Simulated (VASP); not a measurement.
# Al3Ag (Pm-3m) in VASP: notebook, part 3 of 3

VASP 6.6.1. The steps go on from the part before.

### 4 Single point, r2SCAN

POSCAR

```
Al3Ag
1.0
    4.0815130000      0.0000000000      0.0000000000
    0.0000000000      4.0815130000      0.0000000000
    0.0000000000      0.0000000000      4.0815130000
Ag Al
1 3
Direct
    0.0000000000      0.0000000000      0.0000000000
    0.5000000000      0.5000000000      0.0000000000
    0.5000000000      0.0000000000      0.5000000000
    0.0000000000      0.5000000000      0.5000000000
```

INCAR.step1

```
SYSTEM = Al3Ag
ALGO = Normal ; EDIFF = 1E-5
ENCUT = 550 ; GGA = PE
GGA_COMPAT = .FALSE. ; ISMEAR = -1
LASPH = .TRUE. ; LCHARG = .FALSE.
LREAL = .FALSE. ; LWAVE = .TRUE.
NBANDS = 18 ; NELM = 120
PREC = Accurate ; SIGMA = 0.05
```

INCAR.step2

```
SYSTEM = Al3Ag
ALGO = Normal ; EDIFF = 1E-6
ENCUT = 550 ; GGA_COMPAT = .FALSE.
ISIF = 2 ; ISMEAR = -1
ISTART = 1 ; LASPH = .TRUE.
LCHARG = .FALSE. ; LMIXTAU = .TRUE.
LREAL = .FALSE. ; LWAVE = .FALSE.
METAGGA = R2SCAN ; NBANDS = 18
NELM = 120 ; PREC = Accurate
SIGMA = 0.05
```

KPOINTS

```
k-points
0
G
  7 7 7
  0 0 0
```

Potentials or basis: VASP PAW PBE potentials, release 64 (Ag, Al).

Launch:

```
$ cat potpaw_PBE.64/Ag/POTCAR potpaw_PBE.64/Al/POTCAR > POTCAR
$ cp INCAR.step1 INCAR
$ mpirun -np 1 vasp_std > vasp.out
$ cp INCAR.step2 INCAR
$ mpirun -np 1 vasp_std > vasp.out
```

OUTCAR:

```text
SYSTEM = Al3Ag
   EDIFF = 1E-6
   ENCUT = 550
   ISIF = 2
   ISMEAR = -1
   ISTART = 1
   LASPH = .TRUE.
   LREAL = .FALSE.
   METAGGA = R2SCAN
   NELM = 120
   PREC = Accurate

 ion  position               nearest neighbor table
   1  0.000  0.000  0.000-   2 2.89   3 2.89   4 2.89   3 2.89   4 2.89   2 2.89   4 2.89   4 2.89
                             2 2.89   3 2.89   3 2.89   2 2.89
   2  0.500  0.500  0.000-   1 2.89   3 2.89   4 2.89   3 2.89   4 2.89   1 2.89   3 2.89   3 2.89
                             1 2.89   4 2.89   4 2.89   1 2.89
   3  0.500  0.000  0.500-   1 2.89   2 2.89   4 2.89   1 2.89   2 2.89   2 2.89   4 2.89   2 2.89
                             1 2.89   4 2.89   1 2.89   4 2.89
   4  0.000  0.500  0.500-   1 2.89   2 2.89   3 2.89   1 2.89   2 2.89   1 2.89   3 2.89   1 2.89
                             2 2.89   3 2.89   2 2.89   3 2.89

  LATTYP: Found a simple cubic cell.
 ALAT       =     4.0815130000

  Lattice vectors:

 A1 = (   4.0815130000,   0.0000000000,   0.0000000000)
 A2 = (   0.0000000000,   4.0815130000,   0.0000000000)
 A3 = (   0.0000000000,   0.0000000000,   4.0815130000)

Analysis of symmetry for initial positions (statically):
=====================================================================
 Subroutine PRICEL returns:
 Original cell was already a primitive cell.

 Routine SETGRP: Setting up the symmetry group for a
 simple cubic supercell.

 Subroutine GETGRP returns: Found 48 space group operations
 (whereof 48 operations were pure point group operations)
 out of a pool of 48 trial point group operations.

The static configuration has the point symmetry O_h .

Analysis of symmetry for dynamics (positions and initial velocities):
=====================================================================
 Subroutine PRICEL returns:
 Original cell was already a primitive cell.

[... 122 lines left out ...]
   EFERMI_NEDOS =   21; number of points for ismear=-14 and -15
   IALGO  =     38    algorithm
   IMIX   =      4    mixing-type and parameters
     AMIX     =   0.40;   BMIX     =  1.00
     AMIX_MAG =   1.60;   BMIX_MAG =  1.00
  volume/ion in A,a.u.               =      17.00       114.71
  Fermi-wavevector in a.u.,A,eV,Ry     =   1.088755  2.057449 16.128186  1.185388
  Thomas-Fermi vector in A             =   2.224944
   LORBIT       =      0    0 simple, 1 ext, 2 COOP (PROOUT), +10 PAW based schemes
   METAGGA = R2SCAN    functional components
   LHFCALC =     F    Hartree Fock is set to
   AEXX    =    0.0000 exact exchange contribution
   IVDW    =     0    specifies the selected vdW correction
   LEPSILON=     F    determine dielectric tensor
   LRPA    =     F    only Hartree local field effects (RPA)
 non-spin polarized calculation
  energy-cutoff  :      550.00
  volume of cell :       67.99
 maximum number of plane-waves:      2002
 NGX is ok and might be reduce to    32
   NGX = 15   NGY = 15   NGZ = 15

 number of electron      19.9999994 magnetization

 Free energy of the ion-electron system (eV)
  ---------------------------------------------------
  ext. energy  EPLUGINS =         0.00000000
  ---------------------------------------------------
  free energy    TOTEN  =       -41.27323049 eV

  energy without entropy =      -41.26710251  energy(sigma->0) =      -41.27016650

 E-fermi :   8.1470     XC(G=0): -11.4181

 val. band max:        8.0396257249   @ k =   0.4286   0.1429   0.0000
 cond. band min:       8.1946085527   @ k =   0.2857   0.2857   0.2857
 fundamental gap:      0.1549828277
 Fermi energy:         8.1470388185

 k-point     1 :       0.0000    0.0000    0.0000
  band No.  band energies     occupation
      1      -3.0099      2.00000
      2       1.7792      2.00000
      3       1.7792      2.00000
      4       2.4890      2.00000
      5       2.4890      2.00000
      6       2.4890      2.00000
[... 397 lines left out ...]
      5       2.6802      2.00000
      6       3.1704      2.00000
[... 10 lines left out ...]
     17      19.5738      0.00000
     18      19.5738      0.00000

------------------------ aborting loop because EDIFF is reached ----------------------------------------

  FORCE on cell =-STRESS in cart. coord.  units (eV):
  Direction    XX          YY          ZZ          XY          YZ          ZX
  --------------------------------------------------------------------------------------
  -------------------------------------------------------------------------------------
  Total       -1.3515211     -1.3515211     -1.3515211     -0.0000000     -0.0000000     -0.0000000
  in kB      -31.8470977    -31.8470977    -31.8470977     -0.0000000     -0.0000000     -0.0000000
  external PRESSURE =     -31.8470977 kB  Pullay stress =       0.0000000 kB

 VOLUME and BASIS-vectors are now :
 -----------------------------------------------------------------------------
  energy-cutoff  :      550.00
  volume of cell :       67.99
      direct lattice vectors                 reciprocal lattice vectors
     4.081513000  0.000000000  0.000000000     0.245007182  0.000000000  0.000000000
     0.000000000  4.081513000  0.000000000     0.000000000  0.245007182  0.000000000
     0.000000000  0.000000000  4.081513000     0.000000000  0.000000000  0.245007182

 POSITION                                       TOTAL-FORCE (eV/Angst)
 -----------------------------------------------------------------------------------
      0.00000      0.00000      0.00000         0.000000      0.000000      0.000000
      2.04076      2.04076      0.00000         0.000000      0.000000      0.000000
      2.04076      0.00000      2.04076         0.000000      0.000000      0.000000
      0.00000      2.04076      2.04076         0.000000      0.000000      0.000000
 -----------------------------------------------------------------------------------
    total drift:                                0.000000      0.000000      0.000000

  FREE ENERGIE OF THE ION-ELECTRON SYSTEM (eV)
  ---------------------------------------------------
  free  energy   TOTEN  =       -41.2732304856 eV

  energy  without entropy=      -41.2671025141  energy(sigma->0) =      -41.27016650
```

OSZICAR.step1:

```text
N       E                     dE             d eps       ncg     rms          rms(c)
DAV:   1     0.644630665257E+02    0.64463E+02   -0.84980E+03   728   0.983E+02
DAV:   2    -0.127346489880E+02   -0.77198E+02   -0.72134E+02   802   0.177E+02
DAV:   3    -0.148898210785E+02   -0.21552E+01   -0.21365E+01   940   0.285E+01
DAV:   4    -0.149041296156E+02   -0.14309E-01   -0.14302E-01   840   0.251E+00
DAV:   5    -0.149043025853E+02   -0.17297E-03   -0.17297E-03   866   0.301E-01    0.768E+00
DAV:   6    -0.139690055957E+02    0.93530E+00   -0.59594E+00   764   0.292E+01    0.728E+00
DAV:   7    -0.138463136870E+02    0.12269E+00   -0.50171E-01   758   0.885E+00    0.301E+00
DAV:   8    -0.138235086134E+02    0.22805E-01   -0.60987E-02   784   0.225E+00    0.534E-01
DAV:   9    -0.138185362279E+02    0.49724E-02   -0.12924E-02   826   0.148E+00    0.931E-02
DAV:  10    -0.138185585490E+02   -0.22321E-04   -0.50531E-04   800   0.147E-01    0.514E-02
DAV:  11    -0.138185581758E+02    0.37319E-06   -0.91024E-06   528   0.268E-02
   1 F= -.13818558E+02 E0= -.13814244E+02  d E =-.862757E-02
```

Wall time 82 s (1 thread of AMD EPYC 7R43 (Zen 3), shared host); peak memory 0.15 GiB.

What came out:

* Free energy: -41.2732 eV
* Pressure: -3.2 GPa
* Band gap on the k mesh: zero (bands 10 and 11 overlap by 4.17 eV)

Levels at points of the mesh, in eV from the Fermi level:
| k point | band 8 | band 9 | band 10 | band 11 | band 12 | band 13 |
| --- | --- | --- | --- | --- | --- | --- |
| (0.00, 0.00, 0.00) | -2.46 | -2.46 | -0.12 | 0.56 | 0.56 | 5.71 |

Caveat: the cell stands under tension; the PAW data sets were made with another functional, which shifts forces and pressure a little.

### 5 Summary

| level | potentials or basis | cutoff (eV) | gap on the mesh (eV) | pressure (GPa) |
| --- | --- | --- | --- | --- |
| PBEsol | VASP PAW PBE potentials, release 64 (Ag, Al) | 500 | none | -3.2 |
| LDA | VASP PAW LDA potentials, release 64 (Ag, Al) | 500 | none | -5.3 |
| r2SCAN | VASP PAW PBE potentials, release 64 (Ag, Al) | 550 | none | -3.2 |

Alike in all rows: task single point; no spin polarisation; cell as given; k mesh 7 × 7 × 7; smearing fermi-dirac 0.05 eV.

Caveats: the cell stands under tension; the PAW data sets were made with another functional, which shifts forces and pressure a little (at least some runs).

Total energies depend on the potentials used, so only differences within one code and one set of settings carry meaning.
